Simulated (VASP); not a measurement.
# BW2 (I4/mcm) in VASP: notebook

Runs on BW2. Level: PBEsol. Tasks: relaxation of cell and atoms, single point.

Program: VASP 6.6.1. These are calculated values, not measurements. Logs are shortened: lines on timing, memory, paths and dates and some standing lists are left out, and cuts for length are marked.

## Step 1: The cell of the first run

Symmetry: I4/mcm, No. 140, tetragonal system. The conventional cell has a = 5.440 Å, b = 5.440 Å, c = 4.669 Å, α = 90.00°, β = 90.00°, γ = 90.00°. B (site symmetry 422) has 8 W at 2.33 Å and 2 B at 2.33 Å within 3.1 Å. Within 3.1 Å of W (site symmetry m2m) lie 4 B at 2.33 Å and 11 W at 2.61 to 2.98 Å.

## Step 2: Relaxation of cell and atoms, PBEsol, target pressure 20 GPa, at which the enthalpy is minimised

File INCAR:

```
SYSTEM = BW2
PREC     = Accurate       ! precision mode
ENCUT    = 600            ! plane-wave cutoff, eV
EDIFF    = 1E-7           ! SCF threshold, eV
ISMEAR   = 0              ! smearing method
SIGMA    = 0.1            ! smearing width, eV
LREAL    = .FALSE.        ! projectors in reciprocal space
LASPH    = .TRUE.         ! aspherical terms in the spheres
NELM     = 100            ! most SCF steps
ALGO     = Fast           ! electronic algorithm
ISIF     = 3              ! what is computed and relaxed
LWAVE    = .FALSE.        ! write WAVECAR
LCHARG   = .FALSE.        ! write CHGCAR
GGA      = PS             ! functional
IBRION   = 2              ! ionic algorithm
NSW      = 70             ! ionic steps
EDIFFG   = -0.008         ! ionic threshold
PSTRESS  = 200.0
```

File KPOINTS:

```
Automatic mesh
0
G
  10 10 10
  0 0 0
```

File POSCAR:

```
BW2
1.0
   -2.7202070896      2.7202070896      2.3346095277
    2.7202070896     -2.7202070896      2.3346095277
    2.7202070896      2.7202070896     -2.3346095277
B W
2 4
Direct
    0.2500000000      0.2500000000      0.0000000000
    0.7500000000      0.7500000000      0.0000000000
    0.6697437965      0.1697437965      0.8394875931
    0.1697437965      0.3302562035      0.5000000000
    0.3302562035      0.8302562035      0.1605124069
    0.8302562035      0.6697437965      0.5000000000
```

Potentials or basis: VASP PAW PBE potentials, release 64 (B, W_sv).

The run is started by

```sh
$ cat potpaw_PBE.64/B/POTCAR potpaw_PBE.64/W_sv/POTCAR > POTCAR
$ mpirun -np 1 vasp_std > vasp.out
```

OUTCAR:

```text
SYSTEM = BW2
   PREC = Accurate
   ENCUT = 600
   EDIFF = 1E-7
   ISMEAR = 0
   LREAL = .FALSE.
   LASPH = .TRUE.
   NELM = 100
   ISIF = 3
   GGA = PS
   IBRION = 2
   NSW = 70
   EDIFFG = -0.008
   PSTRESS = 200.0

 ion  position               nearest neighbor table
   1  0.250  0.250  0.000-   3 2.33   5 2.33   4 2.33   6 2.33   4 2.33   6 2.33   5 2.33   3 2.33

   2  0.750  0.750  0.000-   3 2.33   5 2.33   4 2.33   6 2.33   6 2.33   4 2.33   3 2.33   5 2.33

   3  0.670  0.170  0.839-   1 2.33   2 2.33   1 2.33   2 2.33   5 2.61   5 2.64   5 2.64   4 2.86
                             6 2.86   6 2.86   4 2.86   4 2.98   6 2.98   6 2.98   4 2.98
   4  0.170  0.330  0.500-   2 2.33   1 2.33   1 2.33   2 2.33   6 2.61   6 2.64   6 2.64   5 2.86
                             3 2.86   5 2.86   3 2.86   3 2.98   5 2.98   5 2.98   3 2.98
   5  0.330  0.830  0.161-   1 2.33   2 2.33   1 2.33   2 2.33   3 2.61   3 2.64   3 2.64   6 2.86
                             4 2.86   6 2.86   4 2.86   6 2.98   4 2.98   4 2.98   6 2.98
   6  0.830  0.670  0.500-   1 2.33   2 2.33   2 2.33   1 2.33   4 2.61   4 2.64   4 2.64   5 2.86
                             3 2.86   5 2.86   3 2.86   3 2.98   5 2.98   3 2.98   5 2.98

  LATTYP: Found a body centered tetragonal cell.
 ALAT       =     5.4404141792
 C/A-ratio  =     0.8582469830

  Lattice vectors:

 A1 = (  -2.7202070896,   2.7202070896,   2.3346095277)
 A2 = (   2.7202070896,  -2.7202070896,   2.3346095277)
 A3 = (   2.7202070896,   2.7202070896,  -2.3346095277)

Analysis of symmetry for initial positions (statically):
=====================================================================
 Subroutine PRICEL returns:
 Original cell was already a primitive cell.

 Routine SETGRP: Setting up the symmetry group for a
 body centered tetragonal supercell.

 Subroutine GETGRP returns: Found 16 space group operations
 (whereof  8 operations were pure point group operations)
 out of a pool of 16 trial point group operations.

The static configuration has the point symmetry C_4h.
 The point group associated with its full space group is D_4h.

Analysis of symmetry for dynamics (positions and initial velocities):
=====================================================================
 Subroutine PRICEL returns:
 Original cell was already a primitive cell.

 Routine SETGRP: Setting up the symmetry group for a
 body centered tetragonal supercell.

 Subroutine GETGRP returns: Found 16 space group operations
 (whereof  8 operations were pure point group operations)
 out of a pool of 16 trial point group operations.

The dynamic configuration has the point symmetry C_4h.
 The point group associated with its full space group is D_4h.

 Subroutine INISYM returns: Found 16 space group operations
 (whereof  8 operations are pure point group operations),
 and found     1 'primitive' translations

----------------------------------------------------------------------------------------

                                     Primitive cell

  volume of cell :      69.1000

  direct lattice vectors                    reciprocal lattice vectors
    -2.720207090  2.720207090  2.334609528     0.000000000  0.183809535  0.214168577
     2.720207090 -2.720207090  2.334609528     0.183809535  0.000000000  0.214168577
     2.720207090  2.720207090 -2.334609528     0.183809535  0.183809535  0.000000000

  length of vectors
     4.499939429  4.499939429  4.499939429     0.282230623  0.282230623  0.259945937

  position of ions in fractional coordinates (direct lattice)
     0.250000000  0.250000000  0.000000000
     0.750000000  0.750000000  0.000000000
     0.669743797  0.169743797  0.839487593
     0.169743797  0.330256203  0.500000000
     0.330256203  0.830256203  0.160512407
     0.830256203  0.669743797  0.500000000

  ion indices of the primitive-cell ions
   primitive index   ion index
                 1           1
                 2           2
                 3           3
                 4           4
                 5           5
                 6           6

----------------------------------------------------------------------------------------

 KPOINTS: Automatic mesh

Automatic generation of k-mesh.
 Grid dimensions read from file:
 generate k-points for:   10   10   10

 Generating k-lattice:

  Cartesian coordinates                     Fractional coordinates (reciprocal lattice)
     0.000000000  0.018380953  0.021416858     0.100000000  0.000000000  0.000000000
     0.018380953  0.000000000  0.021416858     0.000000000  0.100000000  0.000000000
     0.018380953  0.018380953  0.000000000     0.000000000  0.000000000  0.100000000

  Length of vectors
     0.028223062  0.028223062  0.025994594

  Shift w.r.t. Gamma in fractional coordinates (k-lattice)
     0.000000000  0.000000000  0.000000000

 Subroutine IBZKPT returns following result:
 ===========================================

 Found    102 irreducible k-points:

 Following reciprocal coordinates:
            Coordinates               Weight
  0.000000  0.000000  0.000000      1.000000
  0.100000  0.000000 -0.000000      8.000000
  0.200000  0.000000 -0.000000      8.000000
  0.300000  0.000000  0.000000      8.000000
  0.400000  0.000000  0.000000      8.000000
  0.500000 -0.000000  0.000000      4.000000
[... 16 lines left out ...]
  0.300000  0.300000 -0.000000      8.000000
  0.400000  0.300000  0.000000     16.000000
 [... further k-points ...]
   k-points           NKPTS =    102   k-points in BZ     NKDIM =    102   number of bands    NBANDS=     37
   number of dos      NEDOS =    301   number of ions     NIONS =      6
   total plane-waves  NPLWV =  46656
   dimension x,y,z NGX =    36 NGY =   36 NGZ =   36
   dimension x,y,z NGXF=    72 NGYF=   72 NGZF=   72
   ions per type =               2   4
   NGX,Y,Z   is equivalent  to a cutoff of  13.30, 13.30, 13.30 a.u.
   NGXF,Y,Z  is equivalent  to a cutoff of  26.60, 26.60, 26.60 a.u.
 SYSTEM =  BW2
   PREC   = accura    normal or accurate (medium, high low for compatibility)
   ISTART =      0    job   : 0-new  1-cont  2-samecut
   ICHARG =      2    charge: 1-file 2-atom 10-const
   ISPIN  =      1    spin polarized calculation?
   LNONCOLLINEAR =      F non collinear calculations
   LSORBIT =      F    spin-orbit coupling
   LASPH  =      T    aspherical Exc in radial PAW
   ENCUT  =  600.0 eV  44.10 Ry    6.64 a.u.   8.99  8.99  8.99*2*pi/ulx,y,z
   NELM   =    100;   NELMIN=  2; NELMDL= -5     # of ELM steps
   EDIFF  = 0.1E-06   stopping-criterion for ELM
   LREAL  =      F    real-space projection
   EDIFFG = -.8E-02   stopping-criterion for IOM
   NSW    =     70    number of steps for IOM
   IBRION =      2    ionic relax: 0-MD 1-quasi-New 2-CG
   NFREE  =      1    steps in history (QN), initial steepest desc. (CG)
   ISIF   =      3    stress and relaxation
   ISYM   =      2    0-nonsym 1-usesym 2-fastsym
   POTIM  = 0.5000    time-step for ionic-motion
   TEBEG  =    0.0;   TEEND  =   0.0 temperature during run
   PSTRESS=  200.0 pullay stress
   NELECT =      62.0000    total number of electrons
   NUPDOWN=      -1.0000    fix difference up-down
   EMIN   =  10.00;   EMAX   =-10.00  energy-range for DOS
   EFERMI =   0.00;   METHOD = LEGACY
   ISMEAR =     0;   SIGMA  =   0.10  broadening in eV -4-tet -1-fermi 0-gaus
   EFERMI_NEDOS =   21; number of points for ismear=-14 and -15
   IALGO  =     68    algorithm
   IMIX   =      4    mixing-type and parameters
     AMIX     =   0.40;   BMIX     =  1.00
     AMIX_MAG =   1.60;   BMIX_MAG =  1.00
  volume/ion in A,a.u.               =      11.52        77.72
  Fermi-wavevector in a.u.,A,eV,Ry     =   1.578990  2.983858 33.922166  2.493209
  Thomas-Fermi vector in A             =   2.679437
   LORBIT       =      0    0 simple, 1 ext, 2 COOP (PROOUT), +10 PAW based schemes
   GGA     = PS    functional components
   LHFCALC =     F    Hartree Fock is set to
   AEXX    =    0.0000 exact exchange contribution
   IVDW    =     0    specifies the selected vdW correction
   LEPSILON=     F    determine dielectric tensor
   LRPA    =     F    only Hartree local field effects (RPA)
 conjugate gradient relaxation of ions
 non-spin polarized calculation
 RMM-DIIS sequential band-by-band and
 Gauss-broadening in eV      SIGMA  =   0.10
  energy-cutoff  :      600.00
  volume of cell :       69.10
 maximum number of plane-waves:      2332
   NGX = 17   NGY = 17   NGZ = 17

--------------------------------------- Ionic step        1  -------------------------------------------

 number of electron      62.0000000 magnetization

 Free energy of the ion-electron system (eV)
  ---------------------------------------------------
  ext. energy  EPLUGINS =         0.00000000
  ---------------------------------------------------
  free energy    TOTEN  =       -70.84818324 eV

  energy without entropy =      -70.83112566  energy(sigma->0) =      -70.83965445

------------------------ aborting loop because EDIFF is reached ----------------------------------------

  FORCE on cell =-STRESS in cart. coord.  units (eV):
  Direction    XX          YY          ZZ          XY          YZ          ZX
  --------------------------------------------------------------------------------------
  -------------------------------------------------------------------------------------
  Total        9.1848048      9.1848048      9.2289670      0.0000000     -0.0000000      0.0000000
  in kB      212.9621050    212.9621050    213.9860666      0.0000000     -0.0000000      0.0000000
  external PRESSURE =      13.3034256 kB  Pullay stress =     200.0000000 kB
[... 153 lines left out ...]
  enthalpy is  TOTEN    =       -62.2233351825 eV   P V=        8.6520956259

--------------------------------------- Ionic step        5  -------------------------------------------

 number of electron      62.0000000 magnetization

 Free energy of the ion-electron system (eV)
  ---------------------------------------------------
  ext. energy  EPLUGINS =         0.00000000
  ---------------------------------------------------
  free energy    TOTEN  =       -70.87467445 eV

  energy without entropy =      -70.85759935  energy(sigma->0) =      -70.86613690

 E-fermi :  12.2023     XC(G=0): -14.1011

 val. band max:       12.1970716774   @ k =  -0.1000   0.1000   0.1000
 cond. band min:      12.2060574648   @ k =  -0.4000   0.5000   0.1000
 fundamental gap:      0.0089857874
 Fermi energy:        12.2022954380

 k-point     1 :       0.0000    0.0000    0.0000
  band No.  band energies     occupation
      1     -61.8533      2.00000
      2     -61.7397      2.00000
      3     -61.6500      2.00000
      4     -61.6500      2.00000
      5     -26.5661      2.00000
      6     -26.4904      2.00000
[... 949 lines left out ...]
     36      15.2203      0.00000
     37      15.6513      0.00000

 [... further k-points ...]

------------------------ aborting loop because EDIFF is reached ----------------------------------------

  FORCE on cell =-STRESS in cart. coord.  units (eV):
  Direction    XX          YY          ZZ          XY          YZ          ZX
  --------------------------------------------------------------------------------------
  -------------------------------------------------------------------------------------
  Total        8.6715094      8.6715094      8.6520227      0.0000000     -0.0000000      0.0000000
  in kB      200.4667149    200.4667149    200.0162247      0.0000000     -0.0000000      0.0000000
  external PRESSURE =       0.3165515 kB  Pullay stress =     200.0000000 kB
[... 21 lines left out ...]
  FREE ENERGIE OF THE ION-ELECTRON SYSTEM (eV)
  ---------------------------------------------------
  free  energy   TOTEN  =       -70.8746744511 eV

  energy  without entropy=      -70.8575993468  energy(sigma->0) =      -70.86613690

  enthalpy is  TOTEN    =       -62.2233535417 eV   P V=        8.6513209093

 reached required accuracy - stopping structural energy minimisation
```

It took 20 min on 1 thread of Intel Xeon Platinum 8259CL at 2.50GHz (Skylake/Cascade Lake), shared host; peak memory 0.39 GiB.

What came out:

| Property | Result |
| --- | --- |
| Free energy | -70.8747 eV |
| Relaxed volume | 11.55 Å³/atom |
| Relaxed cell | a = 4.504 Å, b = 4.504 Å, c = 4.504 Å, α = 105.62°, β = 105.62°, γ = 117.49° |
| Space group after relaxing (to 0.1 Å) | I4/mcm (No. 140) |
| Energy change on relaxing (the run minimises the enthalpy) | -4.4 meV/atom |
| Ionic steps | 5 |
| Pressure after relaxing | 20.0 GPa |
| Largest force after relaxing | 0.005 eV/Å |
| Band gap on the k mesh | zero (bands 31 and 32 overlap by 1.05 eV) |

Forces on the atoms (eV/Å):
```
B    0.000  0.000  0.000
B    0.000  0.000  0.000
W    0.004  0.004  0.000
W   -0.004  0.004  0.000
W   -0.004 -0.004  0.000
W    0.004 -0.004  0.000
```

Step by step:
```csv
step,energy change (eV),largest force (eV/Å),pressure (GPa),volume (Å³)
1,0.0000,0.0358,21.33,69.10
2,-0.1100,0.0406,15.44,70.06
3,-0.0278,0.0181,19.97,69.32
4,-0.0272,0.0184,20.01,69.31
5,-0.0265,0.0053,20.03,69.30
```

Final structure:
```
B W
1.0
    -2.72273    2.72273    2.33718
     2.72273   -2.72273    2.33718
     2.72273    2.72273   -2.33718
B W
2 4
Cartesian
  2.7227 2.7227 -1.1686
  2.7227 2.7227 1.1686
  0.9235 3.6463 0.0000
  1.7992 0.9235 0.0000
  1.7992 -0.9235 2.3372
  0.9235 1.7992 2.3372
```

Levels at points of the mesh, in eV from the Fermi level:
```tsv
k point	band 28	band 29	band 30	band 31	band 32	band 33	band 34	band 35
(0.00, 0.00, 0.00)	-2.83	-1.69	-1.24	0.01	0.86	0.86	1.53	2.61
(0.50, 0.00, 0.00)	-3.11	-1.72	-1.72	0.29	0.29	2.09	2.09	2.74
(0.50, 0.50, 0.00)	-2.30	-1.41	-0.64	-0.51	0.36	0.45	0.71	3.03
(0.50, 0.50, 0.50)	-2.03	-2.03	-1.94	-1.20	-0.03	-0.03	0.21	1.43
```

Caveat: the cell is relaxed towards a set pressure, so the run minimises the enthalpy, not the energy; the PAW data sets were made with another functional, which shifts forces and pressure a little; spin-orbit coupling is left out, which moves the levels of the heavy elements.

## Step 3: Single point, PBEsol (equal strain along all axes, cell held: +2.0 %, then relaxed in part)

File INCAR:

```
PREC = Accurate
ENCUT = 520
EDIFF = 1E-6
ISMEAR = 0
SIGMA = 0.1
LREAL = F
LASPH = T
NELM = 100
ALGO = Fast
ISIF = 2
LWAVE = F
LCHARG = F
GGA = PS
NBANDS = 74
```

File KPOINTS:

```
Automatic mesh
0
Gamma
  6 6 8
```

File POSCAR:

```
BW2
1.0
    5.6469699443      0.0000000000      0.0000000000
    0.0000000000      5.6469699443      0.0000000000
    0.0000000000      0.0000000000      4.8457103794
B W
4 8
Direct
    0.0000000000      0.0000000000      0.2500000000
    0.0000000000      0.0000000000      0.7500000000
    0.5000000000      0.5000000000      0.7500000000
    0.5000000000      0.5000000000      0.2500000000
    0.1704910568      0.6704910568      0.0000000000
    0.3295089432      0.1704910568      0.0000000000
    0.3295089432      0.8295089432      0.5000000000
    0.1704910568      0.3295089432      0.5000000000
    0.6704910568      0.1704910568      0.5000000000
    0.8295089432      0.6704910568      0.5000000000
    0.8295089432      0.3295089432      0.0000000000
    0.6704910568      0.8295089432      0.0000000000
```

Potentials or basis: VASP PAW PBE potentials, release 64 (B, W_sv).

The run is started by

```sh
$ cat potpaw_PBE.64/B/POTCAR potpaw_PBE.64/W_sv/POTCAR > POTCAR
$ mpirun -np 1 vasp_std > vasp.out
```

It took 12 min on 1 thread of Intel Xeon 8259CL, shared host; peak memory 0.51 GiB.

It converged, with:

```
Free energy            : -141.6917 eV
Pressure               : -17.7 GPa
Band gap on the k mesh : zero (bands 62 and 63 overlap by 0.83 eV)
```

Stress tensor (GPa, compression positive):
```
-17.80   0.00   0.00
  0.00 -17.80   0.00
  0.00   0.00 -17.43
```

Levels at points of the mesh, in eV from the Fermi level:
| k point | band 58 | band 59 | band 60 | band 61 | band 62 | band 63 | band 64 | band 65 | band 66 | band 67 |
| --- | --- | --- | --- | --- | --- | --- | --- | --- | --- | --- |
| (0.00, 0.00, 0.00) | -1.73 | -1.50 | -1.11 | -1.04 | 0.02 | 0.02 | 0.02 | 0.27 | 0.77 | 0.77 |
| (0.50, 0.00, 0.00) | -1.02 | -0.95 | -0.95 | -0.36 | -0.36 | 0.16 | 0.16 | 0.17 | 0.17 | 1.44 |
| (0.50, 0.50, 0.00) | -1.17 | -0.55 | -0.55 | -0.47 | -0.47 | 0.29 | 0.29 | 0.31 | 0.31 | 0.59 |
| (0.00, 0.00, 0.50) | -1.80 | -1.34 | -1.34 | -0.08 | -0.08 | -0.08 | -0.08 | 0.18 | 0.18 | 0.20 |
| (0.50, 0.00, 0.50) | -1.73 | -1.73 | -1.73 | 0.29 | 0.29 | 0.29 | 0.29 | 1.82 | 1.82 | 1.82 |
| (0.50, 0.50, 0.50) | -1.99 | -1.99 | -1.99 | 0.03 | 0.03 | 0.03 | 0.03 | 1.35 | 1.35 | 1.35 |

Caveat: the cell differs from its parent crystal (equal strain along all axes, cell held: +2.0 %, then relaxed in part); the cell stands under tension; the PAW data sets were made with another functional, which shifts forces and pressure a little; spin-orbit coupling is left out, which moves the levels of the heavy elements.
